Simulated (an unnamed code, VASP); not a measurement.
# ZrGeTe: VASP beside the unnamed code

One calculation is typed for both programs; each brings its own data sets. How far apart do they land? The two relaxations start from unlike cells of this crystal (the structure described is the unnamed code's start), so only their ends are compared.

Program: the unnamed code. Level of theory: plane waves, with VASP 6.6.1 beside it; PBE. Results are calculated unless marked as measured.

## (1) Starting point

Symmetry: P4/nmm, No. 129, tetragonal system. Conventional cell: a = 3.866 Å, b = 3.866 Å, c = 8.599 Å, α = 90.00°, β = 90.00°, γ = 90.00°. Zr has 4 Ge at 2.88 Å and 5 Te at 2.93 to 3.26 Å nearest. Nearest to Ge lie 4 Ge at 2.73 Å and 4 Zr at 2.88 Å. Nearest to Te lie 5 Zr at 2.93 to 3.26 Å. Farther neighbours and most contacts between anions are not listed.

## (2) the unnamed code: relaxation of cell and atoms, PBE

The unnamed code runs on its default PAW (the set named soft_2) files.

The relaxed volume is the usual yardstick between codes: in a stiff, nearly cubic crystal its relative difference is about their pressure difference at one cell divided by the bulk modulus.

File input.yaml:

```yaml
crystal:
  lattice:
    - [3.866, 0.0, 0.0]
    - [0.0, 3.866, 0.0]
    - [0.0, 0.0, 8.599]
  atoms:
    - { symbol: Zr, position: [0.0, 0.5, 0.249] }
    - { symbol: Zr, position: [0.5, 0.0, 0.751] }
    - { symbol: Ge, position: [0.0, 0.0, 0.0] }
    - { symbol: Ge, position: [0.5, 0.5, 0.0] }
    - { symbol: Te, position: [0.0, 0.5, 0.628] }
    - { symbol: Te, position: [0.5, 0.0, 0.372] }
kpoints:
  mp_grid: { grid: [8, 8, 4] }
hamiltonian:
  xc: pbe
scf:
  occupations: { method: gaussian, width: 0.1 }
output:
  forces: true
  stress: true
  eigenvalues: true
relax:
  adjacent_minimum: "off"
  f_tol: 0.005
  max_steps: 60
  cell: { stress_tol: 0.03 }
```

Started as:

```
$ dft run input.yaml --threads 8 --pin off --max-ram 16384MiB --backend cpu --events-out ev --progress --plain --runs-dir out
```

Numbers of over 12 decimals in the logs are rounded to 6 here.

The program printed:

```text
Engine: dft, aarch64-unknown-linux-gnu
Pseudopotentials: kind: paw
Pseudopotential: Zr, paw, valence charge 12, recommended cutoff 420 eV (normal), Zr.paw
Pseudopotential: Ge, paw, valence charge 14, recommended cutoff 420 eV (normal), Ge.paw
Pseudopotential: Te, paw, valence charge 16, recommended cutoff 420 eV (normal), Te.paw
Functional definition: PBE
  parameter kappa = 0.804
  parameter beta = 0.066725
  exchange = pbe_x(kappa = kappa, mu = beta*pi^2/3)
  correlation = pbe_c(beta = beta)
Crystal: 6 atoms, lattice volume = 128.520 Å³
Basis set: ecut = 420 eV, 2517 PW (Γ), exchange–correlation on 54×54×120 points (8 copies of the dense FFT grid, shifted against one another)
Bands: 51, of which v1, the nominal top of the filled ones, is band 42 counted from 1 (41 counted from 0)
Symmetry: 16 space group operations
Space group: P4/nmm (ITA 129), of the structure as read, at distance tolerance 5.0e-5 Å
k-points: 45 of 256
Non-local potential: Zr, projectors of the file, l = 0: 3, l = 1: 2, l = 2: 2, l = 3: 2
Non-local potential: Ge, projectors of the file, l = 0: 2, l = 1: 2, l = 2: 3, l = 3: 1
Non-local potential: Te, projectors of the file, l = 0: 2, l = 1: 2, l = 2: 2, l = 3: 2
PAW form: soft (Blöchl's): semilocal exchange-correlation on the pseudo side does not see the compensation charge
PAW one-centre angular grid: Zr, 590 points (default); XC on 64 Gauss nodes
PAW one-centre angular grid: Ge, 590 points (default); XC on 64 Gauss nodes
PAW one-centre angular grid: Te, 590 points (default); XC on 64 Gauss nodes
Initial density: superposition of atomic densities (neutral atoms: chi_scale 0, normalization atom), corrected by the library's trained network
Initial wavefunctions: pseudopotential atomic-orbital guess
Functional: x = pbe(κ = 0.804, μ = 0.219515), c = pbe(β = 0.066725)
SCF iter   1: F=—  HF=-30922.254246 eV  |F-HF|=—  |Δ(HF+E_count)|=         —  Δρ=3.37e-3  dr2=4.60e-2  ethr=1.77e-3  ⟨swp⟩=7.0  Hψ=9387  notcnv=0
preconditioner: auto → Kerker (q_TF=auto, 2.542 Å⁻¹)  [metal: Δε(μ)=0.020 eV  Ē_g=7.303 eV  σ=0.100 eV  W_gap=0.11  n_scr=38 (ndim 8)  ℏωp=17.3 eV  f_vac=0.000  D(μ)=1.11/eV (n_scr^D=2)]
SCF iter   2: F=—  HF=-30922.253992 eV  |F-HF|=—  |Δ(HF+E_count)|=   2.54e-4  Δρ=2.09e-3  dr2=2.35e-2  ethr=5.47e-5  ⟨swp⟩=1.1  Hψ=2661  notcnv=0
SCF iter   3: F=—  HF=-30922.253580 eV  |F-HF|=—  |Δ(HF+E_count)|=   4.12e-4  Δρ=6.49e-4  dr2=1.89e-3  ethr=2.79e-5  ⟨swp⟩=2.0  Hψ=2583  notcnv=0
SCF iter   4: F=—  HF=-30922.253161 eV  |F-HF|=—  |Δ(HF+E_count)|=   4.19e-4  Δρ=3.59e-4  dr2=3.10e-4  ethr=2.25e-6  ⟨swp⟩=2.0  Hψ=3280  notcnv=0
SCF iter   5: F=—  HF=-30922.253167 eV  |F-HF|=—  |Δ(HF+E_count)|=   5.74e-6  Δρ=1.43e-4  dr2=7.95e-5  ethr=3.68e-7  ⟨swp⟩=2.0  Hψ=3287  notcnv=0
SCF iter   6: F=—  HF=-30922.253181 eV  |F-HF|=—  |Δ(HF+E_count)|=   1.37e-5  Δρ=7.28e-5  dr2=1.31e-5  ethr=9.47e-8  ⟨swp⟩=2.0  Hψ=3283  notcnv=0
SCF iter   7: F=—  HF=-30922.253181 eV  |F-HF|=—  |Δ(HF+E_count)|=   4.29e-7  Δρ=1.78e-5  dr2=5.17e-7  ethr=1.56e-8  ⟨swp⟩=2.0  Hψ=2837  notcnv=0
SCF iter   8: F=-30922.253182 eV  HF=-30922.253182 eV  |F-HF|=3.04e-9  |Δ(HF+E_count)|=   1.38e-7  Δρ=4.83e-6  dr2=3.74e-8  ethr=1.19e-10  ⟨swp⟩=10.3  Hψ=9972  notcnv=0
SCF 1 converged in 8 iterations: F = -30922.253182 eV  dr2 = 3.74e-8
  greatest PAW one-centre occupation: 0.998 electrons in one spin orbital (limit 2), on the Ge atom at site 3 (counted from 0), in its partial waves of l = 2
relax step   1: F+E_penalty+E_count = -30922.25318151 eV  Δ(F+E_penalty+E_count) = +0.000e0 eV  max|allowed force component| = 4.532e-1 eV/Å  Δτ_max = 0.0000 Å  P = +2.918 GPa  Ω = 128.520 Å³  (8 SCF iters, dr2 threshold 1.00e-7 eV, accepted)
[...]
relax step  13: F+E_penalty+E_count = -30922.33088385 eV  Δ(F+E_penalty+E_count) = -3.792e-5 eV  max|allowed force component| = 4.428e-3 eV/Å  Δτ_max = 0.0039 Å  P = +0.009 GPa  Ω = 135.746 Å³  energy of the carried Pulay correction = -3.496e-5 eV  (6 SCF iters, dr2 threshold 1.44e-8 eV, accepted)
[...]
relax step  14: F+E_penalty+E_count = -30922.33091276 eV  Δ(F+E_penalty+E_count) = -2.891e-5 eV  max|allowed force component| = 4.429e-3 eV/Å  Δτ_max = 0.0000 Å  P = +0.009 GPa  Ω = 135.746 Å³  stress off target by 1.62e-2 GPa  SCF on the basis re-selected at this cell (its energy is not comparable with the rows above)  (9 SCF iters)
basis re-selected at this cell: Δ(F+E_penalty+E_count) = -2.891e-5 eV, ΔP = -0.000 GPa vs the last step (what re-selecting the basis moved, of the pressure what is left beyond the Pulay correction that the steps carried, after the strain that the cell walked since its last selection, with what the two solves' SCF thresholds leave and, on support functions, any second-order correction that the steps lacked; it is no m [...]
SCF converged after 9 iterations
Free energy (F): -30922.330913 eV
Harris-Foulkes:  -30922.330913 eV  (|F-HF|=7.28e-12)
Internal energy: -30922.329215 eV  (E = F + TS)
E sigma→0 (E₀):  -30922.330064 eV
Entropy (-TS):   -0.001697 eV (-0.283 meV/atom)
Fermi energy:    12.708136 eV
--- Per-component energies (eV) ---
  E_band       = -813.826327
  E_kinetic    = 1252.002989
  E_local      = -8160.882211  (includes V_loc(G=0)·N_el)
  E_nonlocal   = 375.966500
  E_hartree    = 3994.854957
  E_xc         = -725.922398
  E_vxc        = -723.538408  (∫ρ·V_xc dr)
  E_paw        = -19272.917097  (= ΣΔE_a)
  E_vpaw       = -1547.085530  (= ΣTr[D̂ρ^β])
  E_aug_tail   = 0.000417  (compensation charges beyond the density's cutoff)
  E_ewald      = -8385.432373
  E_smearing   = -0.001697  (= −TS)
  E_closure    = 0.000000  (closes the sum)
  Σ components = -30922.330913   (vs F -30922.330913, Δ=0.00e0)
--- Forces (eV/Å), atoms counted from 1 ---
  atom   1  Zr     0.00000000     0.00000000    -0.00442911
  atom   2  Zr     0.00000000     0.00000000     0.00442911
  atom   3  Ge     0.00000000     0.00000000    -0.00000000
  atom   4  Ge     0.00000000     0.00000000     0.00000000
  atom   5  Te     0.00000000     0.00000000    -0.00082749
  atom   6  Te     0.00000000     0.00000000     0.00082749
  max |Σ_I F_I| component: 1.63e-18 eV/Å
--- Stress (GPa, compression-positive) ---
        0.016151       0.000000       0.000000
        0.000000       0.016151       0.000000
        0.000000       0.000000      -0.004356
  P = ⅓ Tr σ = 0.0093 GPa (0.093 kbar)
--- Band table (eV; the first three rows and the last of 45) ---
  k-point 0: bands = [... 38 lower, 10.8977, 11.5749, 11.5749, 11.9978, 12.8251, 13.6122, 14.1425, 14.1954, ... 5 higher]
  k-point 1: bands = [... 38 lower, 10.8586, 11.6087, 11.7084, 11.7084, 12.8893, 13.5693, 14.1470, 14.1907, ... 5 higher]
  k-point 2: bands = [... 38 lower, 10.6396, 10.8350, 11.8171, 11.8171, 12.9549, 13.6682, 14.1528, 14.1848, ... 5 higher]
  k-point 44: bands = [... 38 lower, 10.1954, 10.1954, 10.9541, 10.9541, 13.8277, 13.8277, 15.4185, 15.4185, ... 5 higher]
--- Relaxed structure (12 steps of the walk, 10 accepted, 2 SCFs on fresh bases) ---
  F+E_penalty+E_count = -30922.33091276 eV   max|allowed force component| = 4.429e-3 eV/Å   (the final SCF, on the basis selected at the relaxed cell)
  cell:  # Å, volume = 135.7458 Å³
    - [3.815107, 0, 0.0]
    - [0, 3.815107, 0.0]
    - [0.0, 0.0, 9.326380]
  atoms:
    - { symbol: Zr, position: [0, 0.5, 0.231996] }
    - { symbol: Zr, position: [0.5, 0, 0.768004] }
    - { symbol: Ge, position: [0, 0, -1.4289597187466473e-19] }
    - { symbol: Ge, position: [0.5, 0.5, -1.4289597187466352e-19] }
    - { symbol: Te, position: [0, 0.5, 0.636532] }
    - { symbol: Te, position: [0.5, 0, 0.363468] }
```

Elapsed: 43 s, on 8 threads of Arm Neoverse V1, shared host; peak memory 0.82 GiB.

## (3) VASP: relaxation of cell and atoms, PBE

Its own start cell and the same functional, mesh and smearing now go to VASP, with its own data sets.

Lines of VASP's logs that name or quote its potential files are left out.

File INCAR:

```
SYSTEM = ZrGeTe
PREC = Accurate
ENCUT = 500
EDIFF = 1E-07
NELM = 120
ISMEAR = 0
SIGMA = 0.1
LREAL = .FALSE.
ALGO = Normal
GGA = PE
NBANDS = 39
LASPH = .TRUE.
LORBIT = 11
LWAVE = .FALSE.
LCHARG = .FALSE.
ISIF = 3
IBRION = 2
NSW = 80
EDIFFG = -0.005
GGA_COMPAT = .FALSE.
NELMIN = 4
EFERMI = MIDGAP
KPAR = 2
```

File POSCAR:

```
ZrGeTe
1.0
    3.8204423891      0.0000000000      0.0000000000
    0.0000000000      3.8204423891      0.0000000000
    0.0000000000      0.0000000000      9.2685911142
Zr Ge Te
2 2 2
Direct
    0.0000000000      0.5000000000      0.2333395528
    0.5000000000      0.0000000000      0.7666604472
    0.0000000000      0.0000000000      0.0000000000
    0.5000000000      0.5000000000      0.0000000000
    0.0000000000      0.5000000000      0.6351607205
    0.5000000000      0.0000000000      0.3648392795
```

File KPOINTS:

```
Automatic mesh
0
Gamma
8 8 4
0 0 0
```

Potentials, in the order of the species: Zr_sv, Ge_d and Te (PBE family, release 64).

Started as:

```
$ mpirun -np 2 vasp_std
```

The program printed:

```text
[banner, memory and clock lines left out]
running    2 mpi-ranks, on    1 nodes
 distrk:  each k-point on    1 cores,    2 groups
 distr:  one band on    1 cores,    1 groups

 POSCAR found type information on POSCAR ZrGeTe
 POSCAR found :  3 types and       6 ions
 LDA part: xc-table for (Slater+PW92), standard interpolation
 POSCAR, INCAR and KPOINTS ok, starting setup
 FFT: planning ... GRIDC
 FFT: planning ... GRID_SOFT
 FFT: planning ... GRID
 WAVECAR not read
 entering main loop
       N       E                     dE             d eps       ncg     rms          rms(c)
DAV:   1     0.731777958488E+03    0.73178E+03   -0.29724E+04  4394   0.297E+03
DAV:   2     0.838542618981E+02   -0.64792E+03   -0.62535E+03  3606   0.875E+02
DAV:   3    -0.296288469046E+02   -0.11348E+03   -0.10930E+03  4756   0.203E+02
DAV:   4    -0.387441547562E+02   -0.91153E+01   -0.90235E+01  5065   0.585E+01
DAV:   5    -0.392972844102E+02   -0.55313E+00   -0.55231E+00  5489   0.122E+01    0.174E+01
DAV:   6    -0.371437097406E+02    0.21536E+01   -0.79222E+00  5752   0.267E+01    0.682E+00
DAV:   7    -0.371329645748E+02    0.10745E-01   -0.10402E+00  4537   0.651E+00    0.274E+00
DAV:   8    -0.371281418776E+02    0.48227E-02   -0.10534E-01  5464   0.233E+00    0.844E-01
DAV:   9    -0.371275979382E+02    0.54394E-03   -0.10469E-02  5201   0.756E-01    0.551E-01
DAV:  10    -0.371280094912E+02   -0.41155E-03   -0.32267E-03  4906   0.375E-01    0.855E-02
DAV:  11    -0.371277366910E+02    0.27280E-03   -0.94277E-04  4922   0.175E-01    0.244E-02
DAV:  12    -0.371277451788E+02   -0.84878E-05   -0.80249E-05  4800   0.432E-02    0.222E-02
DAV:  13    -0.371277458384E+02   -0.65961E-06   -0.42156E-06  4942   0.166E-02    0.150E-02
DAV:  14    -0.371277468962E+02   -0.10578E-05   -0.79890E-07  4010   0.538E-03    0.403E-03
DAV:  15    -0.371277469024E+02   -0.61264E-08   -0.17277E-07  3161   0.235E-03
   1 F= -.37127747E+02 E0= -.37126627E+02  d E =-.371277E+02
[... from here on, the cycles between the ionic steps are left out ...]
   2 F= -.37127760E+02 E0= -.37126644E+02  d E =-.133345E-04
   3 F= -.37127763E+02 E0= -.37126648E+02  d E =-.160106E-04
   4 F= -.37127773E+02 E0= -.37126667E+02  d E =-.102571E-04
   6 F= -.37127793E+02 E0= -.37126719E+02  d E =-.298790E-04
   7 F= -.37127797E+02 E0= -.37126727E+02  d E =-.414369E-05
   8 F= -.37127808E+02 E0= -.37126751E+02  d E =-.148052E-04
   9 F= -.37127823E+02 E0= -.37126791E+02  d E =-.301067E-04
  10 F= -.37127827E+02 E0= -.37126842E+02  d E =-.346284E-04
  11 F= -.37127829E+02 E0= -.37126822E+02  d E =-.366926E-04
  12 F= -.37127841E+02 E0= -.37126836E+02  d E =-.112774E-04
  13 F= -.37127859E+02 E0= -.37126864E+02  d E =-.291756E-04
  14 F= -.37127859E+02 E0= -.37126867E+02  d E =-.300129E-04
 curvature:  -1.10 expect dE=-0.274E-04 dE for cont linesearch -0.594E-08
 trial: gam= 0.78863 g(F)=  0.502E-05 g(S)=  0.200E-04 ort = 0.459E-06 (trialstep = 0.524E+00)
 search vector abs. value=  0.499E-04
 bond charge predicted
       N       E                     dE             d eps       ncg     rms          rms(c)
DAV:   1    -0.371278861515E+02   -0.26654E-04   -0.75519E-04  3871   0.230E-01    0.369E-02
DAV:   2    -0.371278722030E+02    0.13948E-04   -0.52149E-05  4575   0.615E-02    0.160E-02
DAV:   3    -0.371278678289E+02    0.43742E-05   -0.98859E-06  5107   0.245E-02    0.661E-03
DAV:   4    -0.371278681052E+02   -0.27630E-06   -0.14095E-06  4904   0.509E-03    0.300E-03
DAV:   5    -0.371278684692E+02   -0.36405E-06   -0.24159E-07  3436   0.254E-03    0.165E-03
DAV:   6    -0.371278688618E+02   -0.39256E-06   -0.10009E-07  2503   0.190E-03    0.468E-04
DAV:   7    -0.371278689614E+02   -0.99668E-07   -0.34692E-08  2140   0.139E-03
  15 F= -.37127869E+02 E0= -.37126884E+02  d E =-.946400E-05
 trial-energy change:   -0.000009  1 .order   -0.000009   -0.000013   -0.000005
 step:   0.7110(harm=  0.8016)  dis= 0.00072  next Energy=   -37.127870 (dE=-0.103E-04)
 reached required accuracy - stopping structural energy minimisation
```

[end of part 1 of 2]

[Lines on the potential files, build, host, timing and source positions are cut from VASP's logs without a mark.]

[Logs are printed without paths, hosts, clocks, repeated set-up lines and the standing remarks that a program may print on its own settings, such as how far it seeks lower states.]

[Hosts, paths, dates, database ids (printed as entryN), source tags and the programs' standing remarks are cut or masked in the printed files.]

[VASP runs that did not converge can be left out without a line of their own.]
